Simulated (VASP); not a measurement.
# LaAs in VASP 6.6.1, single-point calculation

INCAR

```
ISIF = 2
ISMEAR = -1
LCHARG = .FALSE.
GGA = PE
NBANDS = 15
ISPIN = 2
PREC = Accurate
EDIFF = 1E-7
NSW = 0
ENCUT = 520
LASPH = .TRUE.
NELM = 50
LREAL = .FALSE.
LWAVE = .FALSE.
MAGMOM = 0.5 -0.5
IBRION = -1
SIGMA = 0.02
```

KPOINTS

```
KPOINTS created by Atomic Simulation Environment
0
Gamma
8 8 8
0 0 0
```

POSCAR

```
La As
 1.0000000000000000
     0.0000000000000000    3.2444116169999999    3.1020285085000001
     3.1020285085000001    0.0000000000000000    3.1020285085000001
     3.1020285085000001    3.2444116169999999    0.0000000000000000
 La  As
   1   1
Cartesian
  3.1020285084999997  3.2444116169999999  3.1020285084999997
  0.0000000000000000  0.0000000000000000  0.0000000000000000
```

The recommended PBE PAW datasets give the neutral cell 16 valence electrons.

Command

```
mpirun -np 1 vasp_std
```

OSZICAR

```
N       E                     dE             d eps       ncg     rms          rms(c)
DAV:   1     0.127385641733E+03    0.12739E+03   -0.61643E+03  3572   0.136E+03
DAV:   2    -0.469500314207E-01   -0.12743E+03   -0.11797E+03  4476   0.205E+02
DAV:   3    -0.119974812338E+02   -0.11951E+02   -0.11560E+02  5017   0.948E+01
DAV:   4    -0.127939686385E+02   -0.79649E+00   -0.79469E+00  6493   0.166E+01
DAV:   5    -0.128179668185E+02   -0.23998E-01   -0.23993E-01  4464   0.264E+00    0.355E+00
DAV:   6    -0.126364957227E+02    0.18147E+00   -0.93892E-01  6051   0.426E+00    0.193E+00
DAV:   7    -0.126376437993E+02   -0.11481E-02   -0.11421E-01  5349   0.215E+00    0.970E-01
DAV:   8    -0.126479132088E+02   -0.10269E-01   -0.36321E-02  5814   0.168E+00    0.471E-01
DAV:   9    -0.126490939264E+02   -0.11807E-02   -0.45493E-03  6197   0.780E-01    0.193E-01
DAV:  10    -0.126489350948E+02    0.15883E-03   -0.92772E-04  5975   0.382E-01    0.109E-01
DAV:  11    -0.126488157228E+02    0.11937E-03   -0.22532E-04  5702   0.184E-01    0.373E-02
DAV:  12    -0.126488212455E+02   -0.55227E-05   -0.40416E-05  5350   0.586E-02    0.206E-02
DAV:  13    -0.126488224196E+02   -0.11742E-05   -0.20191E-05  5718   0.445E-02    0.658E-03
DAV:  14    -0.126488215000E+02    0.91965E-06   -0.33481E-06  5910   0.212E-02    0.174E-03
DAV:  15    -0.126488215561E+02   -0.56174E-07   -0.55408E-07  6004   0.551E-03
   1 F= -.12648822E+02 E0= -.12648711E+02  d E =-.220238E-03  mag=     0.0000
```

It converged. Results: pressure -2.7 GPa; magnetic moment of the cell 0.00 μB.

On sound settings PBE gives a gap of -0.12 eV on its mesh and a pressure of -2.7 GPa for the intended cell.

The run took about 98 s on one core of a shared host (Intel Xeon Platinum 8488C) and held 0.3 GiB at most.
